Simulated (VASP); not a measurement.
# As2Ru in VASP: further runs

The runs below take As2Ru through single point, with PBE.

All numbers are computed with VASP 6.6.1; they aren't measurements. Logs are shortened: lines on timing, memory, paths and dates and some standing lists are left out, and cuts for length are marked.

**1. Starting point**

The cell holds a slab with vacuum, 9 atoms: a = 2.969 Å, b = 5.428 Å, c = 19.833 Å, α = 90.00°, β = 90.00°, γ = 90.00°.

**2. Single point, PBE**

INCAR reads:

```
PREC = Accurate
ENCUT = 250
EDIFF = 1E-7
ISMEAR = 1
SIGMA = 0.1
LREAL = F
LASPH = T
NELM = 120
ALGO = Normal
ISIF = 2
LWAVE = F
LCHARG = F
LDIPOL = T
IDIPOL = 3
DIPOL = 0.5 0.5 0.500
GGA = PE
NBANDS = 53
LVHAR = T
LVACPOTAV = T
```

KPOINTS reads:

```
Automatic mesh
0
Gamma
  7 4 1
```

POSCAR reads:

```
As2Ru
1.0
    2.9685000000      0.0000000000      0.0000000000
    0.0000000000      5.4279000000      0.0000000000
    0.0000000000      0.0000000000     19.8331311200
As Ru
6 3
Direct
    0.5000000000      0.6700000000      0.3025240928
    0.5000000000      0.3300000000      0.3857046612
    0.0000000000      0.8300000000      0.4584097158
    0.0000000000      0.1700000000      0.5415902842
    0.5000000000      0.6700000000      0.6142953388
    0.5000000000      0.3300000000      0.6974759072
    0.0000000000      0.0000000000      0.3441143770
    0.5000000000      0.5000000000      0.5000000000
    0.0000000000      0.0000000000      0.6558856230
```

Potentials or basis: VASP PAW PBE potentials, release 64 (As, Ru_pv).

The run is started by

```
cat potpaw_PBE.64/As/POTCAR potpaw_PBE.64/Ru_pv/POTCAR > POTCAR
mpirun -np 1 vasp_std > vasp.out
```

OUTCAR:

```text
PREC = Accurate
   ENCUT = 250
   EDIFF = 1E-7
   ISMEAR = 1
   LREAL = F
   LASPH = T
   NELM = 120
   ISIF = 2
   GGA = PE

 Found     12 irreducible k-points:

 Following reciprocal coordinates:
            Coordinates               Weight
  0.000000  0.000000  0.000000      1.000000
  0.142857  0.000000  0.000000      2.000000
  0.285714  0.000000  0.000000      2.000000
  0.428571  0.000000  0.000000      2.000000
  0.000000  0.250000  0.000000      2.000000
  0.142857  0.250000  0.000000      4.000000
   k-points           NKPTS =     12   k-points in BZ     NKDIM =     12   number of bands    NBANDS=     53
   number of dos      NEDOS =    301   number of ions     NIONS =      9
   total plane-waves  NPLWV =  48384
   dimension x,y,z NGX =    16 NGY =   28 NGZ =  108
   dimension x,y,z NGXF=    32 NGYF=   56 NGZF=  216
   ions per type =               6   3
   NGX,Y,Z   is equivalent  to a cutoff of   8.96,  8.58,  9.05 a.u.
   NGXF,Y,Z  is equivalent  to a cutoff of  17.92, 17.15, 18.11 a.u.
 SYSTEM =  unknown system
   PREC   = accura    normal or accurate (medium, high low for compatibility)
   ISTART =      0    job   : 0-new  1-cont  2-samecut
   ICHARG =      2    charge: 1-file 2-atom 10-const
   ISPIN  =      1    spin polarized calculation?
   LNONCOLLINEAR =      F non collinear calculations
   LSORBIT =      F    spin-orbit coupling
   LASPH  =      T    aspherical Exc in radial PAW
   ENCUT  =  250.0 eV  18.37 Ry    4.29 a.u.   3.83  7.00 25.57*2*pi/ulx,y,z
   NELM   =    120;   NELMIN=  2; NELMDL= -5     # of ELM steps
   EDIFF  = 0.1E-06   stopping-criterion for ELM
   LREAL  =      F    real-space projection
   EDIFFG = 0.1E-05   stopping-criterion for IOM
   NSW    =      0    number of steps for IOM
   IBRION =     -1    ionic relax: 0-MD 1-quasi-New 2-CG
   NFREE  =      0    steps in history (QN), initial steepest desc. (CG)
   ISIF   =      2    stress and relaxation
   ISYM   =      2    0-nonsym 1-usesym 2-fastsym
   POTIM  = 0.5000    time-step for ionic-motion
   TEBEG  =    0.0;   TEEND  =   0.0 temperature during run
   PSTRESS=    0.0 pullay stress
   NELECT =      72.0000    total number of electrons
   NUPDOWN=      -1.0000    fix difference up-down
   EMIN   =  10.00;   EMAX   =-10.00  energy-range for DOS
   EFERMI =   0.00;   METHOD = LEGACY
   ISMEAR =     1;   SIGMA  =   0.10  broadening in eV -4-tet -1-fermi 0-gaus
   EFERMI_NEDOS =   21; number of points for ismear=-14 and -15
   IALGO  =     38    algorithm
   IMIX   =      4    mixing-type and parameters
     AMIX     =   0.40;   BMIX     =  1.00
     AMIX_MAG =   1.60;   BMIX_MAG =  1.00
  volume/ion in A,a.u.               =      35.51       239.62
  Fermi-wavevector in a.u.,A,eV,Ry     =   0.996167  1.882483 13.501731  0.992349
  Thomas-Fermi vector in A             =   2.128237
   LORBIT       =      0    0 simple, 1 ext, 2 COOP (PROOUT), +10 PAW based schemes
   GGA     = PE    functional components
   LHFCALC =     F    Hartree Fock is set to
   AEXX    =    0.0000 exact exchange contribution
   IVDW    =     0    specifies the selected vdW correction
   LEPSILON=     F    determine dielectric tensor
   LRPA    =     F    only Hartree local field effects (RPA)
 non-spin polarized calculation
 Methfessel and Paxton  Order N= 1 SIGMA  =   0.10
  energy-cutoff  :      250.00
  volume of cell :      319.57
 maximum number of plane-waves:      2896
 NGX is ok and might be reduce to    16
   NGX =  7   NGY = 13   NGZ = 51

 dipolmoment           0.000000      0.000000      0.000000 electrons x Angstroem

 number of electron      72.0000009 magnetization

 dipolmoment           0.000000      0.000000     -0.000000 electrons x Angstroem

 Free energy of the ion-electron system (eV)
  ---------------------------------------------------
  ext. energy  EPLUGINS =         0.00000000
  ---------------------------------------------------
  free energy    TOTEN  =       -56.07264486 eV

  energy without entropy =      -56.07355032  energy(sigma->0) =      -56.07294668

 E-fermi :   1.3118     XC(G=0):  -6.3414

 val. band max:        1.2830375723   @ k =   0.4286   0.5000   0.0000
 cond. band min:       1.3247477723   @ k =   0.1429   0.5000   0.0000
 fundamental gap:      0.0417102000
 Fermi energy:         1.3118091452

 k-point     1 :       0.0000    0.0000    0.0000
  band No.  band energies     occupation
      1     -41.5406      2.00000
      2     -41.4500      2.00000
      3     -41.2532      2.00000
      4     -41.2530      2.00000
      5     -41.1840      2.00000
      6     -41.1188      2.00000
[... 40 lines left out ...]
     47       6.0689      0.00000
     48       6.3531      0.00000

 k-point     2 :       0.1429    0.0000    0.0000
  band No.  band energies     occupation
      1     -41.5353      2.00000
      2     -41.4902      2.00000
      3     -41.2483      2.00000
      4     -41.2474      2.00000
      5     -41.1802      2.00000
      6     -41.1581      2.00000
[... 40 lines left out ...]
     47       5.7608      0.00000
     48       5.8798      0.00000

 k-point     3 :       0.2857    0.0000    0.0000
  band No.  band energies     occupation
      1     -41.5823      2.00000
      2     -41.5231      2.00000
      3     -41.2501      2.00000
      4     -41.2488      2.00000
      5     -41.2360      2.00000
      6     -41.2355      2.00000
[... 142 lines left out ...]
     47       6.3614      0.00000
     48       6.6620      0.00000

 k-point     6 :       0.1429    0.2500    0.0000
  band No.  band energies     occupation
      1     -41.5363      2.00000
      2     -41.4904      2.00000
      3     -41.2488      2.00000
      4     -41.2484      2.00000
      5     -41.1801      2.00000
      6     -41.1584      2.00000
[... 40 lines left out ...]
     47       5.3490      0.00000
     48       5.4646      0.00000

 [... further k-points ...]

 [bands above 48 left out]

------------------------ aborting loop because EDIFF is reached ----------------------------------------

  FORCE on cell =-STRESS in cart. coord.  units (eV):
  Direction    XX          YY          ZZ          XY          YZ          ZX
  --------------------------------------------------------------------------------------
  -------------------------------------------------------------------------------------
  Total        2.1456622      1.8757162     -1.7451712      0.0000000      2.0567312      0.0000000
  in kB       10.7575099      9.4041066     -8.7496051      0.0000000     10.3116447      0.0000000
  external PRESSURE =       3.8040038 kB  Pullay stress =       0.0000000 kB

 VOLUME and BASIS-vectors are now :
 -----------------------------------------------------------------------------
  energy-cutoff  :      250.00
  volume of cell :      319.57
      direct lattice vectors                 reciprocal lattice vectors
     2.968500000  0.000000000  0.000000000     0.336870473  0.000000000  0.000000000
     0.000000000  5.427900000  0.000000000     0.000000000  0.184233313  0.000000000
     0.000000000  0.000000000 19.833131120     0.000000000  0.000000000  0.050420682

 POSITION                                       TOTAL-FORCE (eV/Angst)
 -----------------------------------------------------------------------------------
      1.48425      3.63669      6.00000        -0.000000      0.063069     -0.828067
      1.48425      1.79121      7.64973         0.000000      0.117705     -0.384986
      0.00000      4.50516      9.09170         0.000000     -0.000305     -1.098977
      0.00000      0.92274     10.74143        -0.000000      0.000305      1.098977
      1.48425      3.63669     12.18340         0.000000     -0.117705      0.384986
      1.48425      1.79121     13.83313         0.000000     -0.063069      0.828067
      0.00000      0.00000      6.82487        -0.000000     -0.498008      1.635227
      1.48425      2.71395      9.91657         0.000000     -0.000000      0.000000
      0.00000      0.00000     13.00827         0.000000      0.498008     -1.635227
 -----------------------------------------------------------------------------------
    total drift:                                0.000000     -0.000000      0.000000

  FREE ENERGIE OF THE ION-ELECTRON SYSTEM (eV)
  ---------------------------------------------------
  free  energy   TOTEN  =       -56.0726448595 eV

  energy  without entropy=      -56.0735503228  energy(sigma->0) =      -56.07294668

 vacuum level on the upper side and lower side of the slab         6.206         6.206
```

OSZICAR:

```text
N       E                     dE             d eps       ncg     rms          rms(c)
DAV:   1     0.306163160467E+03    0.30616E+03   -0.27258E+04  1600   0.663E+02
DAV:   2    -0.394399813329E+02   -0.34560E+03   -0.33319E+03  1541   0.216E+02
DAV:   3    -0.572035188439E+02   -0.17764E+02   -0.17394E+02  1552   0.440E+01
[... 15 lines left out ...]
DAV:  19    -0.560726196364E+02   -0.52794E-04   -0.12941E-06  1369   0.315E-03    0.147E-03
DAV:  20    -0.560726395447E+02   -0.19908E-04   -0.55393E-07  1134   0.168E-03    0.687E-04
DAV:  21    -0.560726431415E+02   -0.35969E-05   -0.90531E-08  1113   0.744E-04    0.322E-04
DAV:  22    -0.560726447261E+02   -0.15846E-05   -0.79885E-08  1039   0.542E-04    0.983E-05
DAV:  23    -0.560726448314E+02   -0.10530E-06   -0.50852E-09  1033   0.205E-04    0.520E-05
DAV:  24    -0.560726448595E+02   -0.28091E-07   -0.21659E-09   929   0.122E-04
   1 F= -.56072645E+02 E0= -.56072947E+02  d E =0.905463E-03
```

It took 84 s on 1 thread of AMD EPYC 9R45 (Zen 5), shared host; peak memory 0.19 GiB.

The run converged, but some of its settings lie outside the range that counts as converged, so its numbers aren't taken as properties of the slab.

What came out:

```
Free energy                     : -56.0726 eV
Largest force                   : 1.709 eV/Å
Band gap on the k mesh          : none (metal or under the smearing width)
Work function of the upper face : 4.89 eV
Work function of the lower face : 4.89 eV
```

Caveat: the cutoff is under 1.25 times the usual one of these potentials, so pressure, stress and relaxed cells hold a basis-set (Pulay) error.

[end of part 1 of 2]
